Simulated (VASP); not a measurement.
# MgBr2 in VASP: single point with PBEsol+D3(BJ)

Aim: the single point of MgBr2 with PBEsol+D3(BJ).

Program: VASP 6.6.1. These are calculated values, not measurements. Logs are shortened: lines on timing, memory, paths and dates and some standing lists are left out, and cuts for length are marked.

**1. The structure**

The cell holds a slab with vacuum, 3 atoms: a = 3.886 Å, b = 3.886 Å, c = 18.130 Å, α = 90.00°, β = 90.00°, γ = 120.00°.

**2. Single point, PBEsol+D3(BJ)**

The input, INCAR:

```
SYSTEM = MgBr2
PREC = Accurate
ENCUT = 520
EDIFF = 1E-7
ISMEAR = -1
SIGMA = 0.02
LREAL = .FALSE.
LASPH = .TRUE.
NELM = 100
ALGO = Normal
ISIF = 2
LWAVE = .FALSE.
LCHARG = .FALSE.
GGA = PS
IVDW = 12
NBANDS = 15
```

The input, KPOINTS:

```
Automatic mesh
0
G
  6 6 1
  0 0 0
```

The input, POSCAR:

```
MgBr2
1.0
    3.8861999998      0.0000000000      0.0000000000
   -1.9430999999      3.3655479240      0.0000000000
    0.0000000000      0.0000000000     18.1300000000
Br Mg
2 1
Direct
    0.3333333333      0.6666666667      0.5813694998
    0.6666666667      0.3333333333      0.4186305002
    0.0000000000      0.0000000000      0.5000000000
```

Potentials or basis: VASP PAW PBE potentials, release 64 (Br, Mg).

Command:

```
cat potpaw_PBE.64/Br/POTCAR potpaw_PBE.64/Mg/POTCAR > POTCAR
mpirun -np 1 vasp_std > vasp.out
```

OUTCAR:

```text
SYSTEM = MgBr2
   PREC = Accurate
   ENCUT = 520
   EDIFF = 1E-7
   ISMEAR = -1
   LREAL = .FALSE.
   LASPH = .TRUE.
   NELM = 100
   ISIF = 2
   GGA = PS
   IVDW = 12
 IVDW          = 12

 ion  position               nearest neighbor table
   1  0.333  0.667  0.581-   3 2.69   3 2.69   3 2.69
   2  0.667  0.333  0.419-   3 2.69   3 2.69   3 2.69
   3  0.000  0.000  0.500-   1 2.69   2 2.69   1 2.69   2 2.69   2 2.69   1 2.69

  LATTYP: Found a hexagonal cell.
 ALAT       =     3.8861999998
 C/A-ratio  =     4.6652256706

  Lattice vectors:

 A1 = (   3.8861999998,   0.0000000000,   0.0000000000)
 A2 = (  -1.9430999999,   3.3655479240,   0.0000000000)
 A3 = (   0.0000000000,   0.0000000000,  18.1300000000)

Analysis of symmetry for initial positions (statically):
=====================================================================
 Subroutine PRICEL returns:
 Original cell was already a primitive cell.

 Routine SETGRP: Setting up the symmetry group for a
 hexagonal supercell.

 Subroutine GETGRP returns: Found 12 space group operations
 (whereof 12 operations were pure point group operations)
 out of a pool of 24 trial point group operations.

The static configuration has the point symmetry D_3d.

Analysis of symmetry for dynamics (positions and initial velocities):
=====================================================================
 Subroutine PRICEL returns:
 Original cell was already a primitive cell.

 Routine SETGRP: Setting up the symmetry group for a
 hexagonal supercell.

 Subroutine GETGRP returns: Found 12 space group operations
 (whereof 12 operations were pure point group operations)
 out of a pool of 24 trial point group operations.

The dynamic configuration has the point symmetry D_3d.

 Subroutine INISYM returns: Found 12 space group operations
 (whereof 12 operations are pure point group operations),
 and found     1 'primitive' translations

----------------------------------------------------------------------------------------

                                     Primitive cell

  volume of cell :     237.1258

  direct lattice vectors                    reciprocal lattice vectors
     3.886200000  0.000000000  0.000000000     0.257320776  0.148564219  0.000000000
    -1.943100000  3.365547924  0.000000000     0.000000000  0.297128439  0.000000000
     0.000000000  0.000000000 18.130000000     0.000000000  0.000000000  0.055157198

  length of vectors
     3.886200000  3.886200000 18.130000000     0.297128439  0.297128439  0.055157198

  position of ions in fractional coordinates (direct lattice)
     0.333333333  0.666666667  0.581369500
     0.666666667  0.333333333  0.418630500
     0.000000000  0.000000000  0.500000000

  ion indices of the primitive-cell ions
   primitive index   ion index
                 1           1
                 2           2
                 3           3

----------------------------------------------------------------------------------------

 KPOINTS: Automatic mesh

Automatic generation of k-mesh.
 Grid dimensions read from file:
 generate k-points for:    6    6    1

 Generating k-lattice:

  Cartesian coordinates                     Fractional coordinates (reciprocal lattice)
     0.042886796  0.024760703  0.000000000     0.166666667  0.000000000  0.000000000
     0.000000000  0.049521406  0.000000000     0.000000000  0.166666667  0.000000000
     0.000000000  0.000000000  0.055157198     0.000000000  0.000000000  1.000000000

  Length of vectors
     0.049521406  0.049521406  0.055157198

  Shift w.r.t. Gamma in fractional coordinates (k-lattice)
     0.000000000  0.000000000  0.000000000

 Subroutine IBZKPT returns following result:
 ===========================================

 Found      7 irreducible k-points:

 Following reciprocal coordinates:
            Coordinates               Weight
  0.000000  0.000000  0.000000      1.000000
  0.166667 -0.000000  0.000000      6.000000
  0.333333 -0.000000  0.000000      6.000000
  0.500000  0.000000  0.000000      3.000000
  0.166667  0.166667  0.000000      6.000000
  0.333333  0.166667  0.000000     12.000000
  0.333333  0.333333  0.000000      2.000000
   k-points           NKPTS =      7   k-points in BZ     NKDIM =      7   number of bands    NBANDS=     15
   number of dos      NEDOS =    301   number of ions     NIONS =      3
   total plane-waves  NPLWV = 126000
   dimension x,y,z NGX =    30 NGY =   30 NGZ =  140
   dimension x,y,z NGXF=    60 NGYF=   60 NGZF=  280
   ions per type =               2   1
   NGX,Y,Z   is equivalent  to a cutoff of  12.83, 12.83, 12.84 a.u.
   NGXF,Y,Z  is equivalent  to a cutoff of  25.67, 25.67, 25.68 a.u.
 SYSTEM =  MgBr2
   PREC   = accura    normal or accurate (medium, high low for compatibility)
   ISTART =      0    job   : 0-new  1-cont  2-samecut
   ICHARG =      2    charge: 1-file 2-atom 10-const
   ISPIN  =      1    spin polarized calculation?
   LNONCOLLINEAR =      F non collinear calculations
   LSORBIT =      F    spin-orbit coupling
   LASPH  =      T    aspherical Exc in radial PAW
   ENCUT  =  520.0 eV  38.22 Ry    6.18 a.u.   7.23  7.23 33.71*2*pi/ulx,y,z
   NELM   =    100;   NELMIN=  2; NELMDL= -5     # of ELM steps
   EDIFF  = 0.1E-06   stopping-criterion for ELM
   LREAL  =      F    real-space projection
   EDIFFG = 0.1E-05   stopping-criterion for IOM
   NSW    =      0    number of steps for IOM
   IBRION =     -1    ionic relax: 0-MD 1-quasi-New 2-CG
   NFREE  =      0    steps in history (QN), initial steepest desc. (CG)
   ISIF   =      2    stress and relaxation
   ISYM   =      2    0-nonsym 1-usesym 2-fastsym
   POTIM  = 0.5000    time-step for ionic-motion
   TEBEG  =    0.0;   TEEND  =   0.0 temperature during run
   PSTRESS=    0.0 pullay stress
   NELECT =      16.0000    total number of electrons
   NUPDOWN=      -1.0000    fix difference up-down
   EMIN   =  10.00;   EMAX   =-10.00  energy-range for DOS
   EFERMI =   0.00;   METHOD = LEGACY
   ISMEAR =    -1;   SIGMA  =   0.02  broadening in eV -4-tet -1-fermi 0-gaus
   EFERMI_NEDOS =   21; number of points for ismear=-14 and -15
   IALGO  =     38    algorithm
   IMIX   =      4    mixing-type and parameters
     AMIX     =   0.40;   BMIX     =  1.00
     AMIX_MAG =   1.60;   BMIX_MAG =  1.00
  volume/ion in A,a.u.               =      79.04       533.40
  Fermi-wavevector in a.u.,A,eV,Ry     =   0.666482  1.259469  6.043689  0.444199
  Thomas-Fermi vector in A             =   1.740797
   LORBIT       =      0    0 simple, 1 ext, 2 COOP (PROOUT), +10 PAW based schemes
   GGA     = PS    functional components
   LHFCALC =     F    Hartree Fock is set to
   AEXX    =    0.0000 exact exchange contribution
   IVDW    =    12    specifies the selected vdW correction
   LEPSILON=     F    determine dielectric tensor
   LRPA    =     F    only Hartree local field effects (RPA)
 non-spin polarized calculation
  energy-cutoff  :      520.00
  volume of cell :      237.13
 maximum number of plane-waves:      6417
 NGX is ok and might be reduce to    30
   NGX = 15   NGY = 15   NGZ = 67

 number of electron      15.9999998 magnetization

 Free energy of the ion-electron system (eV)
  ---------------------------------------------------
  ext. energy  EPLUGINS =         0.00000000
  ---------------------------------------------------
  free energy    TOTEN  =        -9.92803015 eV

  energy without entropy =       -9.92803015  energy(sigma->0) =       -9.92803015

 E-fermi :  -4.5347     XC(G=0):  -3.3179

 val. band max:       -4.9757067996   @ k =   0.0000   0.0000   0.0000
 cond. band min:      -0.2097845648   @ k =   0.0000   0.0000   0.0000
 fundamental gap:      4.7659222348
 Fermi energy:        -4.5346819348

 k-point     1 :       0.0000    0.0000    0.0000
  band No.  band energies     occupation
      1     -18.4768      2.00000
      2     -17.9335      2.00000
      3      -7.6749      2.00000
      4      -5.3257      2.00000
      5      -5.3257      2.00000
      6      -5.3007      2.00000
      7      -4.9757      2.00000
      8      -4.9757      2.00000
      9      -0.2098      0.00000
     10       0.9296      0.00000
     11       2.2830      0.00000
     12       2.3066      0.00000
     13       3.3419      0.00000
     14       3.7974      0.00000
     15       3.7974      0.00000

 k-point     2 :       0.1667   -0.0000    0.0000
  band No.  band energies     occupation
      1     -18.3601      2.00000
      2     -17.8773      2.00000
      3      -7.5955      2.00000
      4      -6.2293      2.00000
      5      -5.6351      2.00000
      6      -5.5605      2.00000
      7      -5.1643      2.00000
      8      -5.0476      2.00000
      9       0.6623      0.00000
     10       1.7200      0.00000
     11       2.4674      0.00000
     12       2.5541      0.00000
     13       3.1483      0.00000
     14       3.8922      0.00000
     15       4.1361      0.00000

 k-point     3 :       0.3333   -0.0000    0.0000
  band No.  band energies     occupation
      1     -18.0916      2.00000
      2     -17.7792      2.00000
      3      -7.8251      2.00000
      4      -7.2849      2.00000
      5      -6.1714      2.00000
      6      -5.9267      2.00000
      7      -5.2560      2.00000
      8      -5.2405      2.00000
      9       0.8323      0.00000
     10       1.7943      0.00000
     11       2.7676      0.00000
     12       3.4267      0.00000
     13       3.8272      0.00000
     14       4.4444      0.00000
     15       4.6978      0.00000
[... 37 lines left out ...]
 k-point     6 :       0.3333    0.1667    0.0000
  band No.  band energies     occupation
      1     -17.9249      2.00000
      2     -17.7520      2.00000
      3      -7.9858      2.00000
      4      -7.4270      2.00000
      5      -6.6325      2.00000
      6      -6.1002      2.00000
      7      -5.6307      2.00000
      8      -5.2854      2.00000
      9       1.1768      0.00000
     10       2.5759      0.00000
     11       3.0743      0.00000
     12       3.5928      0.00000
     13       4.3381      0.00000
     14       4.5541      0.00000
     15       5.1725      0.00000

 k-point     7 :       0.3333    0.3333    0.0000
  band No.  band energies     occupation
      1     -17.7889      2.00000
      2     -17.7889      2.00000
      3      -7.8077      2.00000
      4      -7.2583      2.00000
      5      -7.2583      2.00000
      6      -6.5768      2.00000
      7      -5.4725      2.00000
      8      -5.4725      2.00000
      9       1.4905      0.00000
     10       3.3261      0.00000
     11       3.3261      0.00000
     12       4.3866      0.00000
     13       4.9222      0.00000
     14       4.9222      0.00000
     15       4.9404      0.00000

------------------------ aborting loop because EDIFF is reached ----------------------------------------

 Edisp (eV)   -0.43581

 E8    (eV) :    -0.2857

  FORCE on cell =-STRESS in cart. coord.  units (eV):
  Direction    XX          YY          ZZ          XY          YZ          ZX
  --------------------------------------------------------------------------------------
  -------------------------------------------------------------------------------------
  Total      -1.05797    -1.05797    -0.08538     0.00000     0.00000     0.00000
  in kB      -7.14835    -7.14835    -0.57689     0.00000     0.00000     0.00000
  external pressure =       -4.96 kB  Pullay stress =        0.00 kB

 VOLUME and BASIS-vectors are now :
 -----------------------------------------------------------------------------
  energy-cutoff  :      520.00
  volume of cell :      237.13
      direct lattice vectors                 reciprocal lattice vectors
     3.886200000  0.000000000  0.000000000     0.257320776  0.148564219  0.000000000
    -1.943100000  3.365547924  0.000000000     0.000000000  0.297128439  0.000000000
     0.000000000  0.000000000 18.130000000     0.000000000  0.000000000  0.055157198

 POSITION                                       TOTAL-FORCE (eV/Angst)
 -----------------------------------------------------------------------------------
     -0.00000      2.24370     10.54023        -0.000000      0.000000     -0.025591
      1.94310      1.12185      7.58977         0.000000      0.000000      0.025591
      0.00000      0.00000      9.06500         0.000000      0.000000      0.000000
 -----------------------------------------------------------------------------------
    total drift:                               -0.000000      0.000000      0.000000

  FREE ENERGIE OF THE ION-ELECTRON SYSTEM (eV)
  ---------------------------------------------------
  free  energy   TOTEN  =       -10.3638436655 eV

  energy  without entropy=      -10.3638436654  energy(sigma->0) =      -10.36384367
```

Wall time 38 s (1 thread of Intel Xeon Platinum 8559C (Emerald Rapids), shared host); peak memory 0.34 GiB.

Results:

| Item | Value |
| --- | --- |
| Free energy | -10.3638 eV |
| Largest force | 0.026 eV/Å |
| Band gap on the k mesh | 4.77 eV, direct |
| Dispersion energy per atom | -0.145 eV |

Forces on the atoms (eV/Å):
```
Br   0.000  0.000 -0.026
Br   0.000  0.000  0.026
Mg   0.000  0.000  0.000
```

Caveat: the PAW data sets were made with another functional, which shifts forces and pressure a little.
